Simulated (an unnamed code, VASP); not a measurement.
# InAs in two plane-wave programs

One calculation is typed for both programs; each brings its own data sets. How far apart do they land? The cell is taken from a series of runs on this material, whose earlier steps may have relaxed, scaled, displaced or heated it; both programs get it as it stands.

Calculated with the unnamed code; plane waves, with VASP 6.6.1 beside it; PBEsol.

## (1) Starting point

Symmetry: F-43m, No. 216, cubic system. Conventional cell: a = 5.963 Å, b = 5.963 Å, c = 5.963 Å, α = 90.00°, β = 90.00°, γ = 90.00°. Nearest to As lie 4 In at 2.58 Å. Nearest to In lie 4 As at 2.58 Å. Farther neighbours are not listed.

## (2) VASP: zone-centre phonons, PBEsol

Second derivatives magnify differences that forces hide, and they need a tight electronic threshold.

Lines of VASP's logs that name or quote its potential files are left out.

INCAR

```
SYSTEM = InAs
PREC = Accurate
ENCUT = 500
EDIFF = 1E-08
NELM = 120
ISMEAR = 0
SIGMA = 0.015
LREAL = .FALSE.
ALGO = Normal
GGA = PS
NBANDS = 15
LORBIT = 11
LWAVE = .FALSE.
LCHARG = .FALSE.
ISIF = 2
ISYM = 2
IBRION = 8
LASPH = .TRUE.
GGA_COMPAT = .FALSE.
EFERMI = MIDGAP
KPAR = 2
```

POSCAR

```
InAs
1.0
   -0.0005504063      2.9812575157      2.9812575157
    2.9812575157     -0.0005504063      2.9812575157
    2.9812575157      2.9812575157     -0.0005504063
As In
1 1
Direct
    0.7499746520      0.7499746520      0.7499746520
    0.0000253480      0.0000253480      0.0000253480
```

KPOINTS

```
Points of the shifted mesh
1728
Reciprocal
 0.0416666667  0.0416666667  0.0416666667 1
 0.0416666667  0.0416666667  0.1250000000 1
 0.0416666667  0.0416666667  0.2083333333 1
 0.0416666667  0.0416666667  0.2916666667 1
 0.0416666667  0.0416666667  0.3750000000 1
 0.0416666667  0.0416666667  0.4583333333 1
 0.0416666667  0.0416666667  0.5416666667 1
 0.0416666667  0.0416666667  0.6250000000 1
 0.0416666667  0.0416666667  0.7083333333 1
 0.0416666667  0.0416666667  0.7916666667 1
 0.0416666667  0.0416666667  0.8750000000 1
 0.0416666667  0.0416666667  0.9583333333 1
 0.0416666667  0.1250000000  0.0416666667 1
 0.0416666667  0.1250000000  0.1250000000 1
 0.0416666667  0.1250000000  0.2083333333 1
 0.0416666667  0.1250000000  0.2916666667 1
 0.0416666667  0.1250000000  0.3750000000 1
 0.0416666667  0.1250000000  0.4583333333 1
 0.0416666667  0.1250000000  0.5416666667 1
 0.0416666667  0.1250000000  0.6250000000 1
 0.0416666667  0.1250000000  0.7083333333 1
 0.0416666667  0.1250000000  0.7916666667 1
 0.0416666667  0.1250000000  0.8750000000 1
 0.0416666667  0.1250000000  0.9583333333 1
 0.0416666667  0.2083333333  0.0416666667 1
 0.0416666667  0.2083333333  0.1250000000 1
 0.0416666667  0.2083333333  0.2083333333 1
 0.0416666667  0.2083333333  0.2916666667 1
 0.0416666667  0.2083333333  0.3750000000 1
 0.0416666667  0.2083333333  0.4583333333 1
 0.0416666667  0.2083333333  0.5416666667 1
 0.0416666667  0.2083333333  0.6250000000 1
 0.0416666667  0.2083333333  0.7083333333 1
 0.0416666667  0.2083333333  0.7916666667 1
 0.0416666667  0.2083333333  0.8750000000 1
 0.0416666667  0.2083333333  0.9583333333 1
 0.0416666667  0.2916666667  0.0416666667 1
 0.0416666667  0.2916666667  0.1250000000 1
 0.0416666667  0.2916666667  0.2083333333 1
 0.0416666667  0.2916666667  0.2916666667 1
 0.0416666667  0.2916666667  0.3750000000 1
 0.0416666667  0.2916666667  0.4583333333 1
 0.0416666667  0.2916666667  0.5416666667 1
 0.0416666667  0.2916666667  0.6250000000 1
 0.0416666667  0.2916666667  0.7083333333 1
 0.0416666667  0.2916666667  0.7916666667 1
 0.0416666667  0.2916666667  0.8750000000 1
 0.0416666667  0.2916666667  0.9583333333 1
 0.0416666667  0.3750000000  0.0416666667 1
 0.0416666667  0.3750000000  0.1250000000 1
 0.0416666667  0.3750000000  0.2083333333 1
 0.0416666667  0.3750000000  0.2916666667 1
 0.0416666667  0.3750000000  0.3750000000 1
 0.0416666667  0.3750000000  0.4583333333 1
 0.0416666667  0.3750000000  0.5416666667 1
 0.0416666667  0.3750000000  0.6250000000 1
 0.0416666667  0.3750000000  0.7083333333 1
 0.0416666667  0.3750000000  0.7916666667 1
 0.0416666667  0.3750000000  0.8750000000 1
 0.0416666667  0.3750000000  0.9583333333 1
 0.0416666667  0.4583333333  0.0416666667 1
 0.0416666667  0.4583333333  0.1250000000 1
 0.0416666667  0.4583333333  0.2083333333 1
 0.0416666667  0.4583333333  0.2916666667 1
 0.0416666667  0.4583333333  0.3750000000 1
 0.0416666667  0.4583333333  0.4583333333 1
 0.0416666667  0.4583333333  0.5416666667 1
 0.0416666667  0.4583333333  0.6250000000 1
 0.0416666667  0.4583333333  0.7083333333 1
 0.0416666667  0.4583333333  0.7916666667 1
 0.0416666667  0.4583333333  0.8750000000 1
 0.0416666667  0.4583333333  0.9583333333 1
 0.0416666667  0.5416666667  0.0416666667 1
 0.0416666667  0.5416666667  0.1250000000 1
 0.0416666667  0.5416666667  0.2083333333 1
 0.0416666667  0.5416666667  0.2916666667 1
 0.0416666667  0.5416666667  0.3750000000 1
 0.0416666667  0.5416666667  0.4583333333 1
 0.0416666667  0.5416666667  0.5416666667 1
 0.0416666667  0.5416666667  0.6250000000 1
 0.0416666667  0.5416666667  0.7083333333 1
 0.0416666667  0.5416666667  0.7916666667 1
 0.0416666667  0.5416666667  0.8750000000 1
 0.0416666667  0.5416666667  0.9583333333 1
 0.0416666667  0.6250000000  0.0416666667 1
 0.0416666667  0.6250000000  0.1250000000 1
 0.0416666667  0.6250000000  0.2083333333 1
 0.0416666667  0.6250000000  0.2916666667 1
 0.0416666667  0.6250000000  0.3750000000 1
 0.0416666667  0.6250000000  0.4583333333 1
 0.0416666667  0.6250000000  0.5416666667 1
 0.0416666667  0.6250000000  0.6250000000 1
 0.0416666667  0.6250000000  0.7083333333 1
 0.0416666667  0.6250000000  0.7916666667 1
 0.0416666667  0.6250000000  0.8750000000 1
 0.0416666667  0.6250000000  0.9583333333 1
 0.0416666667  0.7083333333  0.0416666667 1
 0.0416666667  0.7083333333  0.1250000000 1
 0.0416666667  0.7083333333  0.2083333333 1
 0.0416666667  0.7083333333  0.2916666667 1
 0.0416666667  0.7083333333  0.3750000000 1
 0.0416666667  0.7083333333  0.4583333333 1
 0.0416666667  0.7083333333  0.5416666667 1
 0.0416666667  0.7083333333  0.6250000000 1
 0.0416666667  0.7083333333  0.7083333333 1
 0.0416666667  0.7083333333  0.7916666667 1
 0.0416666667  0.7083333333  0.8750000000 1
 0.0416666667  0.7083333333  0.9583333333 1
 0.0416666667  0.7916666667  0.0416666667 1
 0.0416666667  0.7916666667  0.1250000000 1
 0.0416666667  0.7916666667  0.2083333333 1
 0.0416666667  0.7916666667  0.2916666667 1
[... 1390 lines left out ...]
 0.8750000000  0.4583333333  0.1250000000 1
 0.8750000000  0.4583333333  0.2083333333 1
 0.8750000000  0.4583333333  0.2916666667 1
 0.8750000000  0.4583333333  0.3750000000 1
 0.8750000000  0.4583333333  0.4583333333 1
 0.8750000000  0.4583333333  0.5416666667 1
 0.8750000000  0.4583333333  0.6250000000 1
 0.8750000000  0.4583333333  0.7083333333 1
 0.8750000000  0.4583333333  0.7916666667 1
 0.8750000000  0.4583333333  0.8750000000 1
 0.8750000000  0.4583333333  0.9583333333 1
 0.8750000000  0.5416666667  0.0416666667 1
 0.8750000000  0.5416666667  0.1250000000 1
 0.8750000000  0.5416666667  0.2083333333 1
 0.8750000000  0.5416666667  0.2916666667 1
 0.8750000000  0.5416666667  0.3750000000 1
 0.8750000000  0.5416666667  0.4583333333 1
 0.8750000000  0.5416666667  0.5416666667 1
 0.8750000000  0.5416666667  0.6250000000 1
 0.8750000000  0.5416666667  0.7083333333 1
 0.8750000000  0.5416666667  0.7916666667 1
 0.8750000000  0.5416666667  0.8750000000 1
 0.8750000000  0.5416666667  0.9583333333 1
 0.8750000000  0.6250000000  0.0416666667 1
 0.8750000000  0.6250000000  0.1250000000 1
 0.8750000000  0.6250000000  0.2083333333 1
 0.8750000000  0.6250000000  0.2916666667 1
 0.8750000000  0.6250000000  0.3750000000 1
 0.8750000000  0.6250000000  0.4583333333 1
 0.8750000000  0.6250000000  0.5416666667 1
 0.8750000000  0.6250000000  0.6250000000 1
 0.8750000000  0.6250000000  0.7083333333 1
 0.8750000000  0.6250000000  0.7916666667 1
 0.8750000000  0.6250000000  0.8750000000 1
 0.8750000000  0.6250000000  0.9583333333 1
 0.8750000000  0.7083333333  0.0416666667 1
 0.8750000000  0.7083333333  0.1250000000 1
 0.8750000000  0.7083333333  0.2083333333 1
 0.8750000000  0.7083333333  0.2916666667 1
 0.8750000000  0.7083333333  0.3750000000 1
 0.8750000000  0.7083333333  0.4583333333 1
 0.8750000000  0.7083333333  0.5416666667 1
 0.8750000000  0.7083333333  0.6250000000 1
 0.8750000000  0.7083333333  0.7083333333 1
 0.8750000000  0.7083333333  0.7916666667 1
 0.8750000000  0.7083333333  0.8750000000 1
 0.8750000000  0.7083333333  0.9583333333 1
 0.8750000000  0.7916666667  0.0416666667 1
 0.8750000000  0.7916666667  0.1250000000 1
 0.8750000000  0.7916666667  0.2083333333 1
 0.8750000000  0.7916666667  0.2916666667 1
 0.8750000000  0.7916666667  0.3750000000 1
 0.8750000000  0.7916666667  0.4583333333 1
 0.8750000000  0.7916666667  0.5416666667 1
 0.8750000000  0.7916666667  0.6250000000 1
 0.8750000000  0.7916666667  0.7083333333 1
 0.8750000000  0.7916666667  0.7916666667 1
 0.8750000000  0.7916666667  0.8750000000 1
 0.8750000000  0.7916666667  0.9583333333 1
 0.8750000000  0.8750000000  0.0416666667 1
 0.8750000000  0.8750000000  0.1250000000 1
 0.8750000000  0.8750000000  0.2083333333 1
 0.8750000000  0.8750000000  0.2916666667 1
 0.8750000000  0.8750000000  0.3750000000 1
 0.8750000000  0.8750000000  0.4583333333 1
 0.8750000000  0.8750000000  0.5416666667 1
 0.8750000000  0.8750000000  0.6250000000 1
 0.8750000000  0.8750000000  0.7083333333 1
 0.8750000000  0.8750000000  0.7916666667 1
 0.8750000000  0.8750000000  0.8750000000 1
 0.8750000000  0.8750000000  0.9583333333 1
 0.8750000000  0.9583333333  0.0416666667 1
 0.8750000000  0.9583333333  0.1250000000 1
 0.8750000000  0.9583333333  0.2083333333 1
 0.8750000000  0.9583333333  0.2916666667 1
 0.8750000000  0.9583333333  0.3750000000 1
 0.8750000000  0.9583333333  0.4583333333 1
 0.8750000000  0.9583333333  0.5416666667 1
 0.8750000000  0.9583333333  0.6250000000 1
 0.8750000000  0.9583333333  0.7083333333 1
 0.8750000000  0.9583333333  0.7916666667 1
 0.8750000000  0.9583333333  0.8750000000 1
 0.8750000000  0.9583333333  0.9583333333 1
 0.9583333333  0.0416666667  0.0416666667 1
 0.9583333333  0.0416666667  0.1250000000 1
 0.9583333333  0.0416666667  0.2083333333 1
 0.9583333333  0.0416666667  0.2916666667 1
 0.9583333333  0.0416666667  0.3750000000 1
 0.9583333333  0.0416666667  0.4583333333 1
 0.9583333333  0.0416666667  0.5416666667 1
 0.9583333333  0.0416666667  0.6250000000 1
 0.9583333333  0.0416666667  0.7083333333 1
 0.9583333333  0.0416666667  0.7916666667 1
 0.9583333333  0.0416666667  0.8750000000 1
 0.9583333333  0.0416666667  0.9583333333 1
 0.9583333333  0.1250000000  0.0416666667 1
 0.9583333333  0.1250000000  0.1250000000 1
 0.9583333333  0.1250000000  0.2083333333 1
 0.9583333333  0.1250000000  0.2916666667 1
 0.9583333333  0.1250000000  0.3750000000 1
 0.9583333333  0.1250000000  0.4583333333 1
 0.9583333333  0.1250000000  0.5416666667 1
 0.9583333333  0.1250000000  0.6250000000 1
 0.9583333333  0.1250000000  0.7083333333 1
 0.9583333333  0.1250000000  0.7916666667 1
 0.9583333333  0.1250000000  0.8750000000 1
 0.9583333333  0.1250000000  0.9583333333 1
 0.9583333333  0.2083333333  0.0416666667 1
 0.9583333333  0.2083333333  0.1250000000 1
 0.9583333333  0.2083333333  0.2083333333 1
 0.9583333333  0.2083333333  0.2916666667 1
 0.9583333333  0.2083333333  0.3750000000 1
 0.9583333333  0.2083333333  0.4583333333 1
 0.9583333333  0.2083333333  0.5416666667 1
 0.9583333333  0.2083333333  0.6250000000 1
 0.9583333333  0.2083333333  0.7083333333 1
 0.9583333333  0.2083333333  0.7916666667 1
 0.9583333333  0.2083333333  0.8750000000 1
 0.9583333333  0.2083333333  0.9583333333 1
 0.9583333333  0.2916666667  0.0416666667 1
 0.9583333333  0.2916666667  0.1250000000 1
 0.9583333333  0.2916666667  0.2083333333 1
 0.9583333333  0.2916666667  0.2916666667 1
 0.9583333333  0.2916666667  0.3750000000 1
 0.9583333333  0.2916666667  0.4583333333 1
 0.9583333333  0.2916666667  0.5416666667 1
 0.9583333333  0.2916666667  0.6250000000 1
 0.9583333333  0.2916666667  0.7083333333 1
 0.9583333333  0.2916666667  0.7916666667 1
 0.9583333333  0.2916666667  0.8750000000 1
 0.9583333333  0.2916666667  0.9583333333 1
 0.9583333333  0.3750000000  0.0416666667 1
 0.9583333333  0.3750000000  0.1250000000 1
 0.9583333333  0.3750000000  0.2083333333 1
 0.9583333333  0.3750000000  0.2916666667 1
 0.9583333333  0.3750000000  0.3750000000 1
 0.9583333333  0.3750000000  0.4583333333 1
 0.9583333333  0.3750000000  0.5416666667 1
 0.9583333333  0.3750000000  0.6250000000 1
 0.9583333333  0.3750000000  0.7083333333 1
 0.9583333333  0.3750000000  0.7916666667 1
 0.9583333333  0.3750000000  0.8750000000 1
 0.9583333333  0.3750000000  0.9583333333 1
 0.9583333333  0.4583333333  0.0416666667 1
 0.9583333333  0.4583333333  0.1250000000 1
 0.9583333333  0.4583333333  0.2083333333 1
 0.9583333333  0.4583333333  0.2916666667 1
 0.9583333333  0.4583333333  0.3750000000 1
 0.9583333333  0.4583333333  0.4583333333 1
 0.9583333333  0.4583333333  0.5416666667 1
 0.9583333333  0.4583333333  0.6250000000 1
 0.9583333333  0.4583333333  0.7083333333 1
 0.9583333333  0.4583333333  0.7916666667 1
 0.9583333333  0.4583333333  0.8750000000 1
 0.9583333333  0.4583333333  0.9583333333 1
 0.9583333333  0.5416666667  0.0416666667 1
 0.9583333333  0.5416666667  0.1250000000 1
 0.9583333333  0.5416666667  0.2083333333 1
 0.9583333333  0.5416666667  0.2916666667 1
 0.9583333333  0.5416666667  0.3750000000 1
 0.9583333333  0.5416666667  0.4583333333 1
 0.9583333333  0.5416666667  0.5416666667 1
 0.9583333333  0.5416666667  0.6250000000 1
 0.9583333333  0.5416666667  0.7083333333 1
 0.9583333333  0.5416666667  0.7916666667 1
 0.9583333333  0.5416666667  0.8750000000 1
 0.9583333333  0.5416666667  0.9583333333 1
 0.9583333333  0.6250000000  0.0416666667 1
 0.9583333333  0.6250000000  0.1250000000 1
 0.9583333333  0.6250000000  0.2083333333 1
 0.9583333333  0.6250000000  0.2916666667 1
 0.9583333333  0.6250000000  0.3750000000 1
 0.9583333333  0.6250000000  0.4583333333 1
 0.9583333333  0.6250000000  0.5416666667 1
 0.9583333333  0.6250000000  0.6250000000 1
 0.9583333333  0.6250000000  0.7083333333 1
 0.9583333333  0.6250000000  0.7916666667 1
 0.9583333333  0.6250000000  0.8750000000 1
 0.9583333333  0.6250000000  0.9583333333 1
 0.9583333333  0.7083333333  0.0416666667 1
 0.9583333333  0.7083333333  0.1250000000 1
 0.9583333333  0.7083333333  0.2083333333 1
 0.9583333333  0.7083333333  0.2916666667 1
 0.9583333333  0.7083333333  0.3750000000 1
 0.9583333333  0.7083333333  0.4583333333 1
 0.9583333333  0.7083333333  0.5416666667 1
 0.9583333333  0.7083333333  0.6250000000 1
 0.9583333333  0.7083333333  0.7083333333 1
 0.9583333333  0.7083333333  0.7916666667 1
 0.9583333333  0.7083333333  0.8750000000 1
 0.9583333333  0.7083333333  0.9583333333 1
 0.9583333333  0.7916666667  0.0416666667 1
 0.9583333333  0.7916666667  0.1250000000 1
 0.9583333333  0.7916666667  0.2083333333 1
 0.9583333333  0.7916666667  0.2916666667 1
 0.9583333333  0.7916666667  0.3750000000 1
 0.9583333333  0.7916666667  0.4583333333 1
 0.9583333333  0.7916666667  0.5416666667 1
 0.9583333333  0.7916666667  0.6250000000 1
 0.9583333333  0.7916666667  0.7083333333 1
 0.9583333333  0.7916666667  0.7916666667 1
 0.9583333333  0.7916666667  0.8750000000 1
 0.9583333333  0.7916666667  0.9583333333 1
 0.9583333333  0.8750000000  0.0416666667 1
 0.9583333333  0.8750000000  0.1250000000 1
 0.9583333333  0.8750000000  0.2083333333 1
 0.9583333333  0.8750000000  0.2916666667 1
 0.9583333333  0.8750000000  0.3750000000 1
 0.9583333333  0.8750000000  0.4583333333 1
 0.9583333333  0.8750000000  0.5416666667 1
 0.9583333333  0.8750000000  0.6250000000 1
 0.9583333333  0.8750000000  0.7083333333 1
 0.9583333333  0.8750000000  0.7916666667 1
 0.9583333333  0.8750000000  0.8750000000 1
 0.9583333333  0.8750000000  0.9583333333 1
 0.9583333333  0.9583333333  0.0416666667 1
 0.9583333333  0.9583333333  0.1250000000 1
 0.9583333333  0.9583333333  0.2083333333 1
 0.9583333333  0.9583333333  0.2916666667 1
 0.9583333333  0.9583333333  0.3750000000 1
 0.9583333333  0.9583333333  0.4583333333 1
 0.9583333333  0.9583333333  0.5416666667 1
 0.9583333333  0.9583333333  0.6250000000 1
 0.9583333333  0.9583333333  0.7083333333 1
 0.9583333333  0.9583333333  0.7916666667 1
 0.9583333333  0.9583333333  0.8750000000 1
 0.9583333333  0.9583333333  0.9583333333 1
```

PAW data sets: As and In_d (PBE family, release 64).

Run with:

```console
$ mpirun -np 2 vasp_std
```

Numbers of over 12 decimals in the logs are rounded to 6 here.

The program printed:

```text
[banner, memory and clock lines left out]
running    2 mpi-ranks, on    1 nodes
 distrk:  each k-point on    1 cores,    2 groups
 distr:  one band on    1 cores,    1 groups

 POSCAR found type information on POSCAR AsIn
 POSCAR found :  2 types and       2 ions
|                                                                             |
|               ----> ADVICE to this user running VASP <----                  |
|                                                                             |
|     You enforced a specific xc type in the INCAR file but a different       |
|     [... a line on the potential file left out ...]
|     I HOPE YOU KNOW WHAT YOU ARE DOING!                                     |
|                                                                             |

 LDA part: xc-table for (Slater+PW92), standard interpolation
 POSCAR, INCAR and KPOINTS ok, starting setup
 FFT: planning ... GRIDC
 FFT: planning ... GRID_SOFT
 FFT: planning ... GRID
 WAVECAR not read
 entering main loop
       N       E                     dE             d eps       ncg     rms          rms(c)
DAV:   1     0.111592828475E+03    0.11159E+03   -0.82235E+03 52182   0.128E+03
DAV:   2    -0.119907350970E+01   -0.11279E+03   -0.10840E+03 56075   0.302E+02
DAV:   3    -0.857184522158E+01   -0.73728E+01   -0.73325E+01 66652   0.785E+01
DAV:   4    -0.875463037299E+01   -0.18279E+00   -0.18273E+00 63674   0.136E+01
DAV:   5    -0.876264537831E+01   -0.80150E-02   -0.80149E-02 77563   0.245E+00    0.481E+00
DAV:   6    -0.848634091498E+01    0.27630E+00   -0.40432E-01 81815   0.127E+01    0.264E+00
DAV:   7    -0.844998746259E+01    0.36353E-01   -0.12291E-01 71990   0.383E+00    0.703E-01
DAV:   8    -0.844833351903E+01    0.16539E-02   -0.14710E-02 67190   0.150E+00    0.233E-01
DAV:   9    -0.844852890554E+01   -0.19539E-03   -0.94337E-04 64456   0.279E-01    0.131E-01
DAV:  10    -0.844860337140E+01   -0.74466E-04   -0.15588E-04 78392   0.209E-01    0.744E-02
DAV:  11    -0.844862231634E+01   -0.18945E-04   -0.60096E-05 61528   0.128E-01    0.514E-02
DAV:  12    -0.844862133984E+01    0.97650E-06   -0.73243E-06 67628   0.382E-02    0.644E-03
DAV:  13    -0.844862138089E+01   -0.41050E-07   -0.14418E-06 66414   0.669E-03    0.228E-03
DAV:  14    -0.844862124525E+01    0.13564E-06   -0.67785E-08 67137   0.238E-03    0.132E-03
DAV:  15    -0.844862128995E+01   -0.44696E-07   -0.43388E-09 47221   0.110E-03    0.395E-04
DAV:  16    -0.844862130707E+01   -0.17126E-07   -0.72848E-10 34663   0.257E-04    0.151E-04
DAV:  17    -0.844862131062E+01   -0.35513E-08   -0.48361E-10 30897   0.183E-04
   1 F= -.84486213E+01 E0= -.84486213E+01  d E =-.339003-131
 Linear response reoptimize wavefunctions to high precision
DAV:   1    -0.844862131340E+01   -0.27728E-08   -0.11775E-10 38821   0.152E-04
DAV:   2    -0.844862131341E+01   -0.16371E-10   -0.40706E-11 30652   0.589E-05
 Linear response DOF=           2
 Linear response progress:
  Degree of freedom:   1/  2
       N       E                     dE             d eps       ncg     rms          rms(c)
RMM:   1    -0.468438277234E-01   -0.46844E-01    0.63448E-02107476   0.163E+00
RMM:   2    -0.443672429594E-01    0.24766E-02    0.13648E-03 81531   0.606E-01    0.113E-01
RMM:   3    -0.451034842401E-01   -0.73624E-03   -0.19450E-03 95427   0.252E-01    0.498E-02
RMM:   4    -0.453314548786E-01   -0.22797E-03   -0.14825E-04 96648   0.822E-02    0.115E-02
RMM:   5    -0.453755400073E-01   -0.44085E-04   -0.18764E-05100697   0.326E-02    0.527E-03
RMM:   6    -0.453603756390E-01    0.15164E-04   -0.21682E-06 97237   0.897E-03    0.147E-03
RMM:   7    -0.453596929350E-01    0.68270E-06   -0.18479E-07106254   0.273E-03    0.110E-03
RMM:   8    -0.453601512607E-01   -0.45833E-06   -0.35956E-08 98263   0.113E-03    0.573E-04
RMM:   9    -0.453607146894E-01   -0.56343E-06    0.35067E-08101016   0.423E-04    0.112E-04
RMM:  10    -0.453607915839E-01   -0.76895E-07    0.55775E-08110024   0.156E-04    0.837E-05
RMM:  11    -0.453607859777E-01    0.56062E-08    0.55846E-09101991   0.596E-05    0.139E-05
 first order change of Fermi-energy   0.41448E+00
 force on displaced ion       1 direction 1 :  -8.644  -0.001  -0.001
 Linear response progress:
  Degree of freedom:   2/  2
       N       E                     dE             d eps       ncg     rms          rms(c)
RMM:   1    -0.232950466500E+00   -0.23295E+00   -0.77955E-02 69936   0.497E+00
RMM:   2    -0.235530368274E+00   -0.25799E-02   -0.14331E-02 88301   0.108E+00    0.803E-02
RMM:   3    -0.235503862400E+00    0.26506E-04   -0.16616E-03 95432   0.333E-01    0.409E-02
RMM:   4    -0.235316720398E+00    0.18714E-03   -0.16372E-04 98202   0.113E-01    0.210E-02
RMM:   5    -0.235277081129E+00    0.39639E-04   -0.31584E-05102424   0.414E-02    0.727E-03
RMM:   6    -0.235278702183E+00   -0.16211E-05   -0.50416E-06102643   0.143E-02    0.193E-03
RMM:   7    -0.235288845966E+00   -0.10144E-04    0.97865E-07103052   0.425E-03    0.782E-04
RMM:   8    -0.235287155241E+00    0.16907E-05    0.13190E-06103380   0.177E-03    0.426E-04
RMM:   9    -0.235286282587E+00    0.87265E-06    0.56097E-07107086   0.792E-04    0.764E-05
RMM:  10    -0.235286214018E+00    0.68570E-07    0.49601E-07109541   0.337E-04    0.499E-05
RMM:  11    -0.235286275382E+00   -0.61364E-07    0.26127E-07110835   0.162E-04    0.182E-05
RMM:  12    -0.235286353043E+00   -0.77661E-07    0.14832E-07101623   0.949E-05    0.355E-05
RMM:  13    -0.235286353361E+00   -0.31820E-09    0.79132E-08113121   0.544E-05    0.332E-05
 first order change of Fermi-energy  -0.41447E+00
 force on displaced ion       2 direction 1 :  -8.666  -0.001  -0.001
 Linear response finished
```

[end of part 1 of 2]

[Lines on the potential files, build, host, timing and source positions are cut from VASP's logs without a mark.]

[Logs are printed without paths, hosts, clocks, repeated set-up lines and the standing remarks that a program may print on its own settings, such as how far it seeks lower states.]

[Hosts, paths, dates, database ids (printed as entryN), source tags and the programs' standing remarks are cut or masked in the printed files.]

[VASP runs that did not converge can be left out without a line of their own.]
